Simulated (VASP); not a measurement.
# InAg3 (Pm-3m) in VASP: single point with PBEsol

Aim: the single point of InAg3 with PBEsol.

Program: VASP 6.6.1. These are calculated values, not measurements. Logs are shortened: lines on timing, memory, paths and dates and some standing lists are left out, and cuts for length are marked.

### Step 1. The cell of the first run

It takes space group Pm-3m (No. 221, cubic). The conventional cell has a = 4.136 Å, b = 4.136 Å, c = 4.136 Å, α = 90.00°, β = 90.00°, γ = 90.00°. Within 3.9 Å of In (site symmetry m-3m) lie 12 Ag at 2.92 Å. Ag (site symmetry 4/mmm) has 4 In at 2.92 Å and 8 Ag at 2.92 Å within 3.9 Å.

### Step 2. Single point, PBEsol

The input, INCAR:

```
PREC = Accurate
ENCUT = 500
EDIFF = 1E-6
ISMEAR = 1
SIGMA = 0.05
LREAL = F
LASPH = T
NELM = 120
ALGO = Normal
ISIF = 2
LWAVE = F
LCHARG = F
GGA = PS
NBANDS = 31
GGA_COMPAT = F
```

The input, KPOINTS:

```
regular mesh
0
Gamma
  6 6 6
```

The input, POSCAR:

```
InAg3
1.0
    4.1362522893      0.0000000000      0.0000000000
    0.0000000000      4.1362522893      0.0000000000
    0.0000000000      0.0000000000      4.1362522893
In Ag
1 3
Direct
    0.0000000000      0.0000000000      0.0000000000
    0.0000000000      0.5000000000      0.5000000000
    0.5000000000      0.0000000000      0.5000000000
    0.5000000000      0.5000000000      0.0000000000
```

Potentials or basis: VASP PAW PBE potentials, release 64 (In_d, Ag).

Command:

```sh
cat potpaw_PBE.64/In_d/POTCAR potpaw_PBE.64/Ag/POTCAR > POTCAR
mpirun -np 1 vasp_std > vasp.out
```

OUTCAR:

```text
PREC = Accurate
   ENCUT = 500
   EDIFF = 1E-6
   ISMEAR = 1
   LREAL = F
   LASPH = T
   NELM = 120
   ISIF = 2
   GGA = PS

 ion  position               nearest neighbor table
   1  0.000  0.000  0.000-   2 2.92   3 2.92   4 2.92   2 2.92   3 2.92   2 2.92   4 2.92   2 2.92
                             3 2.92   4 2.92   3 2.92   4 2.92
   2  0.000  0.500  0.500-   1 2.92   3 2.92   4 2.92   1 2.92   4 2.92   1 2.92   3 2.92   1 2.92
                             3 2.92   4 2.92   4 2.92   3 2.92
   3  0.500  0.000  0.500-   1 2.92   2 2.92   4 2.92   1 2.92   4 2.92   2 2.92   4 2.92   4 2.92
                             1 2.92   2 2.92   1 2.92   2 2.92
   4  0.500  0.500  0.000-   1 2.92   2 2.92   3 2.92   2 2.92   3 2.92   1 2.92   3 2.92   3 2.92
                             1 2.92   2 2.92   2 2.92   1 2.92

  LATTYP: Found a simple cubic cell.
 ALAT       =     4.1362522893

  Lattice vectors:

 A1 = (   4.1362522893,   0.0000000000,   0.0000000000)
 A2 = (   0.0000000000,   4.1362522893,   0.0000000000)
 A3 = (   0.0000000000,   0.0000000000,   4.1362522893)

Analysis of symmetry for initial positions (statically):
=====================================================================
 Subroutine PRICEL returns:
 Original cell was already a primitive cell.

 Routine SETGRP: Setting up the symmetry group for a
 simple cubic supercell.

 Subroutine GETGRP returns: Found 48 space group operations
 (whereof 48 operations were pure point group operations)
 out of a pool of 48 trial point group operations.

The static configuration has the point symmetry O_h .

Analysis of symmetry for dynamics (positions and initial velocities):
=====================================================================
 Subroutine PRICEL returns:
 Original cell was already a primitive cell.

 Routine SETGRP: Setting up the symmetry group for a
 simple cubic supercell.

 Subroutine GETGRP returns: Found 48 space group operations
 (whereof 48 operations were pure point group operations)
 out of a pool of 48 trial point group operations.

The dynamic configuration has the point symmetry O_h .

 Subroutine INISYM returns: Found 48 space group operations
 (whereof 48 operations are pure point group operations),
 and found     1 'primitive' translations

----------------------------------------------------------------------------------------

                                     Primitive cell

  volume of cell :      70.7654

  direct lattice vectors                    reciprocal lattice vectors
     4.136252289  0.000000000  0.000000000     0.241764750  0.000000000  0.000000000
     0.000000000  4.136252289  0.000000000     0.000000000  0.241764750  0.000000000
     0.000000000  0.000000000  4.136252289     0.000000000  0.000000000  0.241764750

  length of vectors
     4.136252289  4.136252289  4.136252289     0.241764750  0.241764750  0.241764750

  position of ions in fractional coordinates (direct lattice)
     0.000000000  0.000000000  0.000000000
     0.000000000  0.500000000  0.500000000
     0.500000000  0.000000000  0.500000000
     0.500000000  0.500000000  0.000000000

  ion indices of the primitive-cell ions
   primitive index   ion index
                 1           1
                 2           2
                 3           3
                 4           4

----------------------------------------------------------------------------------------

 KPOINTS: regular mesh

Automatic generation of k-mesh.
 Grid dimensions read from file:
 generate k-points for:    6    6    6

 Generating k-lattice:

  Cartesian coordinates                     Fractional coordinates (reciprocal lattice)
     0.040294125  0.000000000  0.000000000     0.166666667  0.000000000  0.000000000
     0.000000000  0.040294125  0.000000000     0.000000000  0.166666667  0.000000000
     0.000000000  0.000000000  0.040294125     0.000000000  0.000000000  0.166666667

  Length of vectors
     0.040294125  0.040294125  0.040294125

  Shift w.r.t. Gamma in fractional coordinates (k-lattice)
     0.000000000  0.000000000  0.000000000

 Subroutine IBZKPT returns following result:
 ===========================================

 Found     20 irreducible k-points:

 Following reciprocal coordinates:
            Coordinates               Weight
  0.000000  0.000000  0.000000      1.000000
  0.166667  0.000000  0.000000      6.000000
  0.333333  0.000000  0.000000      6.000000
  0.500000  0.000000  0.000000      3.000000
  0.166667  0.166667  0.000000     12.000000
  0.333333  0.166667  0.000000     24.000000
[... 12 lines left out ...]
  0.500000  0.500000  0.333333      6.000000
  0.500000  0.500000  0.500000      1.000000
   k-points           NKPTS =     20   k-points in BZ     NKDIM =     20   number of bands    NBANDS=     31
   number of dos      NEDOS =    301   number of ions     NIONS =      4
   total plane-waves  NPLWV =  27000
   dimension x,y,z NGX =    30 NGY =   30 NGZ =   30
   dimension x,y,z NGXF=    60 NGYF=   60 NGZF=   60
   ions per type =               1   3
   NGX,Y,Z   is equivalent  to a cutoff of  12.06, 12.06, 12.06 a.u.
   NGXF,Y,Z  is equivalent  to a cutoff of  24.12, 24.12, 24.12 a.u.
 SYSTEM =  unknown system
   PREC   = accura    normal or accurate (medium, high low for compatibility)
   ISTART =      0    job   : 0-new  1-cont  2-samecut
   ICHARG =      2    charge: 1-file 2-atom 10-const
   ISPIN  =      1    spin polarized calculation?
   LNONCOLLINEAR =      F non collinear calculations
   LSORBIT =      F    spin-orbit coupling
   LASPH  =      T    aspherical Exc in radial PAW
   ENCUT  =  500.0 eV  36.75 Ry    6.06 a.u.   7.54  7.54  7.54*2*pi/ulx,y,z
   NELM   =    120;   NELMIN=  2; NELMDL= -5     # of ELM steps
   EDIFF  = 0.1E-05   stopping-criterion for ELM
   LREAL  =      F    real-space projection
   EDIFFG = 0.1E-04   stopping-criterion for IOM
   NSW    =      0    number of steps for IOM
   IBRION =     -1    ionic relax: 0-MD 1-quasi-New 2-CG
   NFREE  =      0    steps in history (QN), initial steepest desc. (CG)
   ISIF   =      2    stress and relaxation
   ISYM   =      2    0-nonsym 1-usesym 2-fastsym
   POTIM  = 0.5000    time-step for ionic-motion
   TEBEG  =    0.0;   TEEND  =   0.0 temperature during run
   PSTRESS=    0.0 pullay stress
   NELECT =      46.0000    total number of electrons
   NUPDOWN=      -1.0000    fix difference up-down
   EMIN   =  10.00;   EMAX   =-10.00  energy-range for DOS
   EFERMI =   0.00;   METHOD = LEGACY
   ISMEAR =     1;   SIGMA  =   0.05  broadening in eV -4-tet -1-fermi 0-gaus
   EFERMI_NEDOS =   21; number of points for ismear=-14 and -15
   IALGO  =     38    algorithm
   IMIX   =      4    mixing-type and parameters
     AMIX     =   0.40;   BMIX     =  1.00
     AMIX_MAG =   1.60;   BMIX_MAG =  1.00
  volume/ion in A,a.u.               =      17.69       119.39
  Fermi-wavevector in a.u.,A,eV,Ry     =   1.418144  2.679904 27.363129  2.011133
  Thomas-Fermi vector in A             =   2.539301
   LORBIT       =      0    0 simple, 1 ext, 2 COOP (PROOUT), +10 PAW based schemes
   GGA     = PS    functional components
   LHFCALC =     F    Hartree Fock is set to
   AEXX    =    0.0000 exact exchange contribution
   IVDW    =     0    specifies the selected vdW correction
   LEPSILON=     F    determine dielectric tensor
   LRPA    =     F    only Hartree local field effects (RPA)
 non-spin polarized calculation
 Methfessel and Paxton  Order N= 1 SIGMA  =   0.05
  energy-cutoff  :      500.00
  volume of cell :       70.77
 maximum number of plane-waves:      1856
   NGX = 15   NGY = 15   NGZ = 15

 number of electron      46.0000031 magnetization

 Free energy of the ion-electron system (eV)
  ---------------------------------------------------
  ext. energy  EPLUGINS =         0.00000000
  ---------------------------------------------------
  free energy    TOTEN  =       -13.14830085 eV

  energy without entropy =      -13.14731269  energy(sigma->0) =      -13.14797146

 E-fermi :   9.3151     XC(G=0): -12.2718

 val. band max:        9.1265549617   @ k =   0.5000   0.3333   0.1667
 cond. band min:       9.3336869918   @ k =   0.3333   0.1667   0.0000
 fundamental gap:      0.2071320301
 Fermi energy:         9.3151091332

 k-point     1 :       0.0000    0.0000    0.0000
  band No.  band energies     occupation
      1      -5.5279      2.00000
      2      -5.5279      2.00000
      3      -5.4896      2.00000
      4      -5.4896      2.00000
      5      -5.4896      2.00000
      6      -0.2636      2.00000
[... 23 lines left out ...]
     30      17.4205      0.00000
     31      18.5608      0.00000

 k-point     2 :       0.1667    0.0000    0.0000
  band No.  band energies     occupation
      1      -5.5212      2.00000
      2      -5.5065      2.00000
      3      -5.4877      2.00000
      4      -5.4844      2.00000
      5      -5.4844      2.00000
      6       0.0010      2.00000
[... 23 lines left out ...]
     30      16.9042      0.00000
     31      17.5920      0.00000

 k-point     3 :       0.3333    0.0000    0.0000
  band No.  band energies     occupation
      1      -5.5078      2.00000
      2      -5.4839      2.00000
      3      -5.4740      2.00000
      4      -5.4740      2.00000
      5      -5.4632      2.00000
      6       0.7490      2.00000
[... 23 lines left out ...]
     30      16.1061      0.00000
     31      19.0914      0.00000

 k-point     4 :       0.5000    0.0000    0.0000
  band No.  band energies     occupation
      1      -5.5011      2.00000
      2      -5.4820      2.00000
      3      -5.4687      2.00000
      4      -5.4687      2.00000
      5      -5.4416      2.00000
      6       1.5196      2.00000
[... 499 lines left out ...]
     30      20.7066      0.00000
     31      21.7506      0.00000

 k-point    19 :       0.5000    0.5000    0.3333
  band No.  band energies     occupation
      1      -5.5232      2.00000
      2      -5.5107      2.00000
      3      -5.5107      2.00000
      4      -5.4212      2.00000
      5      -5.4022      2.00000
      6       1.5111      2.00000
[... 23 lines left out ...]
     30      22.5564      0.00000
     31      22.5565      0.00000

 k-point    20 :       0.5000    0.5000    0.5000
  band No.  band energies     occupation
      1      -5.5248      2.00000
      2      -5.5248      2.00000
      3      -5.5248      2.00000
      4      -5.4058      2.00000
      5      -5.4058      2.00000
      6       1.3795      2.00000
[... 23 lines left out ...]
     30      22.7300      0.00000
     31      22.7300      0.00000

------------------------ aborting loop because EDIFF is reached ----------------------------------------

  FORCE on cell =-STRESS in cart. coord.  units (eV):
  Direction    XX          YY          ZZ          XY          YZ          ZX
  --------------------------------------------------------------------------------------
  -------------------------------------------------------------------------------------
  Total       -0.0355154     -0.0355154     -0.0355154     -0.0000000      0.0000000      0.0000000
  in kB       -0.8040936     -0.8040936     -0.8040936     -0.0000000      0.0000000      0.0000000
  external PRESSURE =      -0.8040936 kB  Pullay stress =       0.0000000 kB

 VOLUME and BASIS-vectors are now :
 -----------------------------------------------------------------------------
  energy-cutoff  :      500.00
  volume of cell :       70.77
      direct lattice vectors                 reciprocal lattice vectors
     4.136252289  0.000000000  0.000000000     0.241764750  0.000000000  0.000000000
     0.000000000  4.136252289  0.000000000     0.000000000  0.241764750  0.000000000
     0.000000000  0.000000000  4.136252289     0.000000000  0.000000000  0.241764750

 POSITION                                       TOTAL-FORCE (eV/Angst)
 -----------------------------------------------------------------------------------
      0.00000      0.00000      0.00000         0.000000      0.000000      0.000000
      0.00000      2.06813      2.06813         0.000000      0.000000      0.000000
      2.06813      0.00000      2.06813         0.000000      0.000000      0.000000
      2.06813      2.06813      0.00000         0.000000      0.000000      0.000000
 -----------------------------------------------------------------------------------
    total drift:                                0.000000      0.000000     -0.000000

  FREE ENERGIE OF THE ION-ELECTRON SYSTEM (eV)
  ---------------------------------------------------
  free  energy   TOTEN  =       -13.1483008486 eV

  energy  without entropy=      -13.1473126904  energy(sigma->0) =      -13.14797146
```

It took 53 s on 1 thread of Intel Xeon 8481C, shared host; peak memory 0.18 GiB.

Results:

| Quantity | Value |
| --- | --- |
| Free energy | -13.1483 eV |
| Pressure | -0.1 GPa |
| Band gap on the k mesh | zero (bands 23 and 24 overlap by 5.03 eV) |

Levels at points of the mesh, in eV from the Fermi level:
| k point | band 19 | band 20 | band 21 | band 22 | band 23 | band 24 | band 25 | band 26 | band 27 | band 28 |
| --- | --- | --- | --- | --- | --- | --- | --- | --- | --- | --- |
| (0.00, 0.00, 0.00) | -3.33 | -3.33 | -3.33 | -0.35 | -0.35 | -0.35 | 3.03 | 4.74 | 4.74 | 8.11 |
| (0.50, 0.00, 0.00) | -4.38 | -4.36 | -3.93 | -3.32 | 3.20 | 3.20 | 3.37 | 4.27 | 4.27 | 5.64 |
| (0.50, 0.50, 0.00) | -4.41 | -4.27 | -3.21 | -2.63 | -1.76 | -1.76 | 5.55 | 5.55 | 6.96 | 6.96 |
| (0.50, 0.50, 0.50) | -3.55 | -3.55 | -2.47 | -2.47 | -2.47 | -0.90 | -0.44 | 1.93 | 1.93 | 1.93 |

Caveat: the PAW data sets were made with another functional, which shifts forces and pressure a little; spin-orbit coupling is left out, which moves the levels of the heavy elements.

The gap in the log of VASP goes by the Fermi energy; the results here count the filled bands.